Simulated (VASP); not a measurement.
# GaIr (Pm-3m) in VASP: a series of runs

Runs on GaIr. Level: PBEsol. Tasks: relaxation of cell and atoms, single point.

Everything below comes from runs of VASP 6.6.1. Logs are shortened: lines on timing, memory, paths and dates and some standing lists are left out, and cuts for length are marked.

### 1 The cell of the first run

The structure is cubic, space group Pm-3m (No. 221). The conventional cell has a = 3.020 Å, b = 3.020 Å, c = 3.020 Å, α = 90.00°, β = 90.00°, γ = 90.00°. Within 3.4 Å of Ga (site symmetry m-3m) lie 8 Ir at 2.62 Å and 6 Ga at 3.02 Å. Within 3.4 Å of Ir (site symmetry m-3m) lie 8 Ga at 2.62 Å and 6 Ir at 3.02 Å.

### 2 Relaxation of cell and atoms, PBEsol, target pressure 7 GPa, at which the enthalpy is minimised

File INCAR:

```
PREC = Accurate
ENCUT = 600
EDIFF = 1E-6
ISMEAR = -1
SIGMA = 0.1
LREAL = F
LASPH = T
NELM = 100
ALGO = Normal
ISIF = 3
LWAVE = F
LCHARG = F
GGA = PS
IBRION = 2
NSW = 100
EDIFFG = -0.002
PSTRESS = 70.0
```

File KPOINTS:

```
Automatic mesh
0
Gamma
  16 16 16
```

File POSCAR:

```
GaIr
1.0
    3.0199833308      0.0000000000      0.0000000000
    0.0000000000      3.0199833308      0.0000000000
    0.0000000000      0.0000000000      3.0199833308
Ga Ir
1 1
Direct
    0.0000000000      0.0000000000      0.0000000000
    0.5000000000      0.5000000000      0.5000000000
```

Potentials or basis: VASP PAW PBE potentials, release 64 (Ga_d, Ir).

Launch:

```bash
cat potpaw_PBE.64/Ga_d/POTCAR potpaw_PBE.64/Ir/POTCAR > POTCAR
mpirun -np 1 vasp_std > vasp.out
```

OUTCAR:

```text
PREC = Accurate
   ENCUT = 600
   EDIFF = 1E-6
   ISMEAR = -1
   LREAL = F
   LASPH = T
   NELM = 100
   ISIF = 3
   GGA = PS
   IBRION = 2
   NSW = 100
   EDIFFG = -0.002
   PSTRESS = 70.0

 ion  position               nearest neighbor table
   1  0.000  0.000  0.000-   2 2.62   2 2.62   2 2.62   2 2.62   2 2.62   2 2.62   2 2.62   2 2.62

   2  0.500  0.500  0.500-   1 2.62   1 2.62   1 2.62   1 2.62   1 2.62   1 2.62   1 2.62   1 2.62

  LATTYP: Found a simple cubic cell.
 ALAT       =     3.0199833308

  Lattice vectors:

 A1 = (   3.0199833308,   0.0000000000,   0.0000000000)
 A2 = (   0.0000000000,   3.0199833308,   0.0000000000)
 A3 = (   0.0000000000,   0.0000000000,   3.0199833308)

Analysis of symmetry for initial positions (statically):
=====================================================================
 Subroutine PRICEL returns:
 Original cell was already a primitive cell.

 Routine SETGRP: Setting up the symmetry group for a
 simple cubic supercell.

 Subroutine GETGRP returns: Found 48 space group operations
 (whereof 48 operations were pure point group operations)
 out of a pool of 48 trial point group operations.

The static configuration has the point symmetry O_h .

Analysis of symmetry for dynamics (positions and initial velocities):
=====================================================================
 Subroutine PRICEL returns:
 Original cell was already a primitive cell.

 Routine SETGRP: Setting up the symmetry group for a
 simple cubic supercell.

 Subroutine GETGRP returns: Found 48 space group operations
 (whereof 48 operations were pure point group operations)
 out of a pool of 48 trial point group operations.

The dynamic configuration has the point symmetry O_h .

 Subroutine INISYM returns: Found 48 space group operations
 (whereof 48 operations are pure point group operations),
 and found     1 'primitive' translations

----------------------------------------------------------------------------------------

                                     Primitive cell

  volume of cell :      27.5432

  direct lattice vectors                    reciprocal lattice vectors
     3.019983331  0.000000000  0.000000000     0.331127656  0.000000000  0.000000000
     0.000000000  3.019983331  0.000000000     0.000000000  0.331127656  0.000000000
     0.000000000  0.000000000  3.019983331     0.000000000  0.000000000  0.331127656

  length of vectors
     3.019983331  3.019983331  3.019983331     0.331127656  0.331127656  0.331127656

  position of ions in fractional coordinates (direct lattice)
     0.000000000  0.000000000  0.000000000
[... 70 lines left out ...]
   ISTART =      0    job   : 0-new  1-cont  2-samecut
   ICHARG =      2    charge: 1-file 2-atom 10-const
   ISPIN  =      1    spin polarized calculation?
   LNONCOLLINEAR =      F non collinear calculations
   LSORBIT =      F    spin-orbit coupling
   LASPH  =      T    aspherical Exc in radial PAW
   ENCUT  =  600.0 eV  44.10 Ry    6.64 a.u.   6.03  6.03  6.03*2*pi/ulx,y,z
   NELM   =    100;   NELMIN=  2; NELMDL= -5     # of ELM steps
   EDIFF  = 0.1E-05   stopping-criterion for ELM
   LREAL  =      F    real-space projection
   EDIFFG = -.2E-02   stopping-criterion for IOM
   NSW    =    100    number of steps for IOM
   IBRION =      2    ionic relax: 0-MD 1-quasi-New 2-CG
   NFREE  =      1    steps in history (QN), initial steepest desc. (CG)
   ISIF   =      3    stress and relaxation
   ISYM   =      2    0-nonsym 1-usesym 2-fastsym
   POTIM  = 0.5000    time-step for ionic-motion
   TEBEG  =    0.0;   TEEND  =   0.0 temperature during run
   PSTRESS=   70.0 pullay stress
   NELECT =      22.0000    total number of electrons
   NUPDOWN=      -1.0000    fix difference up-down
   EMIN   =  10.00;   EMAX   =-10.00  energy-range for DOS
   EFERMI =   0.00;   METHOD = LEGACY
   ISMEAR =    -1;   SIGMA  =   0.10  broadening in eV -4-tet -1-fermi 0-gaus
   EFERMI_NEDOS =   21; number of points for ismear=-14 and -15
   IALGO  =     38    algorithm
   IMIX   =      4    mixing-type and parameters
     AMIX     =   0.40;   BMIX     =  1.00
     AMIX_MAG =   1.60;   BMIX_MAG =  1.00
  volume/ion in A,a.u.               =      13.77        92.94
  Fermi-wavevector in a.u.,A,eV,Ry     =   1.518954  2.870406 31.391635  2.307220
  Thomas-Fermi vector in A             =   2.628005
   LORBIT       =      0    0 simple, 1 ext, 2 COOP (PROOUT), +10 PAW based schemes
   GGA     = PS    functional components
   LHFCALC =     F    Hartree Fock is set to
   AEXX    =    0.0000 exact exchange contribution
   IVDW    =     0    specifies the selected vdW correction
   LEPSILON=     F    determine dielectric tensor
   LRPA    =     F    only Hartree local field effects (RPA)
 conjugate gradient relaxation of ions
 non-spin polarized calculation
  energy-cutoff  :      600.00
  volume of cell :       27.54
 maximum number of plane-waves:       938
   NGX = 13   NGY = 13   NGZ = 13

--------------------------------------- Ionic step        1  -------------------------------------------

 number of electron      22.0000018 magnetization

 Free energy of the ion-electron system (eV)
  ---------------------------------------------------
  ext. energy  EPLUGINS =         0.00000000
  ---------------------------------------------------
  free energy    TOTEN  =       -14.00030035 eV

  energy without entropy =      -13.97695550  energy(sigma->0) =      -13.98862793

 E-fermi :   9.7625     XC(G=0): -13.5627

 val. band max:        9.7545475238   @ k =   0.4375   0.3750   0.3750
 cond. band min:       9.7894448566   @ k =   0.5000   0.4375   0.1250
 fundamental gap:      0.0348973328
 Fermi energy:         9.7624618540

 k-point     1 :       0.0000    0.0000    0.0000
  band No.  band energies     occupation
      1      -5.7664      2.00000
      2      -5.7664      2.00000
      3      -5.5105      2.00000
      4      -5.5105      2.00000
      5      -5.5105      2.00000
      6      -3.1319      2.00000
      7       4.6146      2.00000
      8       4.6146      2.00000
      9       8.3286      2.00000
     10       8.3286      2.00000
     11       8.3286      2.00000
     12      13.5764      0.00000
     13      13.5764      0.00000
     14      13.5764      0.00000
[... 718 lines left out ...]
--------------------------------------- Ionic step        9  -------------------------------------------

 number of electron      22.0000000 magnetization

 Free energy of the ion-electron system (eV)
  ---------------------------------------------------
  ext. energy  EPLUGINS =         0.00000000
  ---------------------------------------------------
  free energy    TOTEN  =       -13.98485926 eV

  energy without entropy =      -13.96208637  energy(sigma->0) =      -13.97347281

 E-fermi :  10.1633     XC(G=0): -13.7077

 val. band max:       10.1383512897   @ k =   0.4375   0.4375   0.0000
 cond. band min:      10.1772160224   @ k =   0.5000   0.5000   0.3125
 fundamental gap:      0.0388647327
 Fermi energy:        10.1632584038

 k-point     1 :       0.0000    0.0000    0.0000
  band No.  band energies     occupation
      1      -5.4711      2.00000
      2      -5.4711      2.00000
      3      -5.1937      2.00000
      4      -5.1937      2.00000
      5      -5.1937      2.00000
      6      -3.0215      2.00000
      7       4.8166      2.00000
      8       4.8166      2.00000
      9       8.6715      2.00000
     10       8.6715      2.00000
     11       8.6715      2.00000
     12      13.9787      0.00000
     13      13.9787      0.00000
     14      13.9787      0.00000
[... 448 lines left out ...]
  energy  without entropy=      -13.9620863672  energy(sigma->0) =      -13.97347281

  enthalpy is  TOTEN    =       -12.8106970278 eV   P V=        1.1741622306

 reached required accuracy - stopping structural energy minimisation
```

OSZICAR:

```text
N       E                     dE             d eps       ncg     rms          rms(c)
DAV:   1     0.132999943684E+03    0.13300E+03   -0.12453E+04  5325   0.275E+03
DAV:   2    -0.606433175951E+01   -0.13906E+03   -0.13547E+03  5048   0.439E+02
DAV:   3    -0.144659561598E+02   -0.84016E+01   -0.83299E+01  6112   0.991E+01
DAV:   4    -0.145722693063E+02   -0.10631E+00   -0.10618E+00  5864   0.110E+01
[... 60 lines left out ...]
DAV:   3    -0.139847525234E+02    0.35122E-06   -0.39493E-07  2510   0.164E-02
   8 F= -.12810697E+02 E0= -.12799311E+02  d E =-.422265E-05
       N       E                     dE             d eps       ncg     rms          rms(c)
DAV:   1    -0.139848607934E+02   -0.10792E-03   -0.30881E-05  5006   0.104E-01    0.987E-03
DAV:   2    -0.139848594715E+02    0.13218E-05   -0.36871E-06  4390   0.360E-02    0.282E-03
DAV:   3    -0.139848592584E+02    0.21312E-06   -0.26069E-07  2489   0.129E-02
   9 F= -.12810697E+02 E0= -.12799311E+02  d E =-.456930E-05
```

CONTCAR:

```text
GaIr
   1.00000000000000
     2.9953452192875791    0.0000000000000000    0.0000000000000000
     0.0000000000000000    2.9953452192875791    0.0000000000000000
     0.0000000000000000   -0.0000000000000000    2.9953452192875791
  Ga              Ir
     1     1
Direct
     0.0000000000000000    0.0000000000000000    0.0000000000000000
     0.5000000000000000    0.5000000000000000    0.5000000000000000

  0.00000000E+00  0.00000000E+00  0.00000000E+00
  0.00000000E+00  0.00000000E+00  0.00000000E+00
```

It took 2.5 min on 1 thread of Intel Xeon Platinum 8259CL at 2.50GHz (Skylake/Cascade Lake), shared host; peak memory 0.23 GiB.

Results:

```yaml
Free_energy: -13.9849 eV
Relaxed_volume: 13.44 Å³/atom
Relaxed_cell: a = 2.995 Å, b = 2.995 Å, c = 2.995 Å, α = 90.00°, β = 90.00°, γ = 90.00°
Space_group_after_relaxing_to_0.1_Å: Pm-3m (No. 221)
Energy_change_on_relaxing_the_run_minimises_the_enthalpy: +7.7 meV/atom
Ionic_steps: 9
Pressure_after_relaxing: 7.0 GPa
Band_gap_on_the_k_mesh: zero (bands 11 and 12 overlap by 0.75 eV)
```

Step by step:
```csv
step,energy change (eV),largest force (eV/Å),pressure (GPa),volume (Å³)
1,0.0000,0.0000,0.58,27.54
2,0.1580,0.0000,24.92,25.40
3,0.0147,0.0000,6.84,26.89
4,0.0153,0.0000,6.95,26.88
5,0.0159,0.0000,7.08,26.86
6,0.0149,0.0000,6.92,26.89
7,0.0154,0.0000,6.97,26.88
8,0.0155,0.0000,7.09,26.87
9,0.0154,0.0000,6.98,26.87
```

Final structure:
```
CELL_PARAMETERS angstrom
2.99535 0.00000 0.00000
0.00000 2.99535 0.00000
0.00000 0.00000 2.99535
ATOMIC_POSITIONS crystal
Ga 0.00000 0.00000 0.00000
Ir 0.50000 0.50000 0.50000
```

Levels at points of the mesh, in eV from the Fermi level:
| k point | band 7 | band 8 | band 9 | band 10 | band 11 | band 12 | band 13 | band 14 | band 15 |
| --- | --- | --- | --- | --- | --- | --- | --- | --- | --- |
| (0.00, 0.00, 0.00) | -5.35 | -5.35 | -1.49 | -1.49 | -1.49 | 3.82 | 3.82 | 3.82 | 9.56 |
| (0.50, 0.00, 0.00) | -8.47 | -5.01 | -3.76 | -3.76 | -1.45 | 0.27 | 8.72 | 11.14 | 11.14 |
| (0.50, 0.50, 0.00) | -5.06 | -3.58 | -3.58 | -2.71 | -2.71 | -0.18 | 2.93 | 3.65 | 8.43 |
| (0.50, 0.50, 0.50) | -6.91 | -6.91 | -1.67 | -0.07 | -0.07 | 3.47 | 3.47 | 3.47 | 6.45 |

Caveat: the cell is relaxed towards a set pressure, so the run minimises the enthalpy, not the energy; the PAW data sets were made with another functional, which shifts forces and pressure a little; spin-orbit coupling is left out, which moves the levels of the heavy elements.

### 3 Relaxation of cell and atoms, PBEsol, target pressure 10 GPa, at which the enthalpy is minimised

File INCAR:

```
PREC = Accurate
ENCUT = 600
EDIFF = 1E-6
ISMEAR = -1
SIGMA = 0.1
LREAL = False
LASPH = True
NELM = 100
ALGO = Normal
ISIF = 3
LWAVE = False
LCHARG = False
GGA = PS
IBRION = 2
NSW = 100
EDIFFG = -0.002
PSTRESS = 100.0
```

KPOINTS is that of step 2.

POSCAR is that of step 2.

Potentials or basis: VASP PAW PBE potentials, release 64 (Ga_d, Ir).

Launch:

```bash
cat potpaw_PBE.64/Ga_d/POTCAR potpaw_PBE.64/Ir/POTCAR > POTCAR
mpirun -np 1 vasp_std > vasp.out
```

Run time: 2.6 min. Hardware: 1 thread of Intel Xeon Platinum 8259CL at 2.50GHz (Skylake/Cascade Lake), shared host; peak memory 0.23 GiB.

The run converged. Its results:

* Free energy: -13.9700 eV
* Relaxed volume: 13.30 Å³/atom
* Relaxed cell: a = 2.985 Å, b = 2.985 Å, c = 2.985 Å, α = 90.00°, β = 90.00°, γ = 90.00°
* Space group after relaxing (to 0.1 Å): Pm-3m (No. 221)
* Energy change on relaxing (the run minimises the enthalpy): +15.2 meV/atom
* Ionic steps: 9
* Pressure after relaxing: 10.0 GPa
* Band gap on the k mesh: zero (bands 11 and 12 overlap by 0.74 eV)

Step by step:
| step | energy change (eV) | largest force (eV/Å) | pressure (GPa) | volume (Å³) |
| --- | --- | --- | --- | --- |
| 1 | 0.0000 | 0.0000 | 0.58 | 27.54 |
| 2 | 0.3521 | 0.0000 | 40.34 | 24.44 |
| 3 | 0.0286 | 0.0000 | 9.76 | 26.62 |
| 4 | 0.0298 | 0.0000 | 9.89 | 26.60 |
| 5 | 0.0310 | 0.0000 | 10.09 | 26.58 |
| 6 | 0.0294 | 0.0000 | 9.89 | 26.61 |
| 7 | 0.0303 | 0.0000 | 9.96 | 26.59 |
| 8 | 0.0305 | 0.0000 | 10.10 | 26.59 |
| 9 | 0.0303 | 0.0000 | 9.98 | 26.59 |

Final structure:
```
Ga Ir
1.0
     2.98488    0.00000    0.00000
     0.00000    2.98488    0.00000
     0.00000    0.00000    2.98488
Ga Ir
1 1
Direct
  0.00000 0.00000 0.00000
  0.50000 0.50000 0.50000
```

Levels at points of the mesh, in eV from the Fermi level:
```
           k point  band 9  band 10  band 11  band 12  band 13  band 14
(0.00, 0.00, 0.00)   -1.52    -1.52    -1.52     3.82     3.82     3.82
(0.50, 0.00, 0.00)   -3.82    -3.82    -1.47     0.27     8.71    11.23
(0.50, 0.50, 0.00)   -3.64    -2.75    -2.75    -0.18     2.98     3.73
(0.50, 0.50, 0.50)   -1.66    -0.07    -0.07     3.48     3.48     3.48
```

Caveat: the cell is relaxed towards a set pressure, so the run minimises the enthalpy, not the energy; the PAW data sets were made with another functional, which shifts forces and pressure a little; spin-orbit coupling is left out, which moves the levels of the heavy elements.

### 4 Relaxation of cell and atoms, PBEsol, target pressure 15 GPa, at which the enthalpy is minimised

File INCAR:

```
SYSTEM = GaIr
PREC = Accurate
ENCUT = 600
EDIFF = 1E-6
ISMEAR = -1
SIGMA = 0.1
LREAL = .FALSE.
LASPH = .TRUE.
NELM = 60
ALGO = Normal
ISIF = 3
LWAVE = .FALSE.
LCHARG = .FALSE.
GGA = PS
IBRION = 2
NSW = 100
EDIFFG = -0.002
PSTRESS = 150.0
```

File KPOINTS:

```
Automatic mesh
0
G
  16 16 16
  0 0 0
```

POSCAR is that of step 3.

Launch:

```bash
cat potpaw_PBE.64/Ga_d/POTCAR potpaw_PBE.64/Ir/POTCAR > POTCAR
mpirun -np 1 vasp_std > vasp.out
```

Run time: 2.8 min. Hardware: 1 thread of Intel Xeon Platinum 8259CL at 2.50GHz (Skylake/Cascade Lake), shared host; peak memory 0.23 GiB.

It converged, with:

```yaml
Free_energy: -13.9364 eV
Relaxed_volume: 13.08 Å³/atom
Relaxed_cell: a = 2.969 Å, b = 2.969 Å, c = 2.969 Å, α = 90.00°, β = 90.00°, γ = 90.00°
Space_group_after_relaxing_to_0.1_Å: Pm-3m (No. 221)
Energy_change_on_relaxing_the_run_minimises_the_enthalpy: +32.0 meV/atom
Ionic_steps: 10
Pressure_after_relaxing: 15.0 GPa
Band_gap_on_the_k_mesh: zero (bands 11 and 12 overlap by 0.74 eV)
```

Step by step:
| step | energy change (eV) | largest force (eV/Å) | pressure (GPa) | volume (Å³) |
| --- | --- | --- | --- | --- |
| 1 | 0.0000 | 0.0000 | 0.58 | 27.54 |
| 2 | 0.8886 | 0.0000 | 72.56 | 22.89 |
| 3 | 0.0575 | 0.0000 | 14.24 | 26.23 |
| 4 | 0.0622 | 0.0000 | 14.82 | 26.18 |
| 5 | 0.0647 | 0.0000 | 15.08 | 26.15 |
| 6 | 0.0628 | 0.0000 | 14.90 | 26.17 |
| 7 | 0.0639 | 0.0000 | 14.97 | 26.16 |
| 8 | 0.0642 | 0.0000 | 15.09 | 26.16 |
| 9 | 0.0640 | 0.0000 | 15.08 | 26.16 |
| 10 | 0.0639 | 0.0000 | 15.00 | 26.16 |

Final structure:
```
Ga Ir
1.0
     2.96863    0.00000    0.00000
     0.00000    2.96863    0.00000
     0.00000    0.00000    2.96863
Ga Ir
1 1
Direct
  0.00000 0.00000 0.00000
  0.50000 0.50000 0.50000
```

Levels at points of the mesh, in eV from the Fermi level:
| k point | band 7 | band 8 | band 9 | band 10 | band 11 | band 12 | band 13 | band 14 | band 15 |
| --- | --- | --- | --- | --- | --- | --- | --- | --- | --- |
| (0.00, 0.00, 0.00) | -5.57 | -5.57 | -1.56 | -1.56 | -1.56 | 3.82 | 3.82 | 3.82 | 9.93 |
| (0.50, 0.00, 0.00) | -8.65 | -5.24 | -3.93 | -3.93 | -1.52 | 0.28 | 8.69 | 11.39 | 11.40 |
| (0.50, 0.50, 0.00) | -5.24 | -3.74 | -3.74 | -2.82 | -2.82 | -0.19 | 3.05 | 3.84 | 8.52 |
| (0.50, 0.50, 0.50) | -7.19 | -7.19 | -1.65 | -0.07 | -0.07 | 3.48 | 3.48 | 3.48 | 6.68 |

Caveat: the cell is relaxed towards a set pressure, so the run minimises the enthalpy, not the energy; the PAW data sets were made with another functional, which shifts forces and pressure a little; spin-orbit coupling is left out, which moves the levels of the heavy elements.

[end of part 1 of 2]
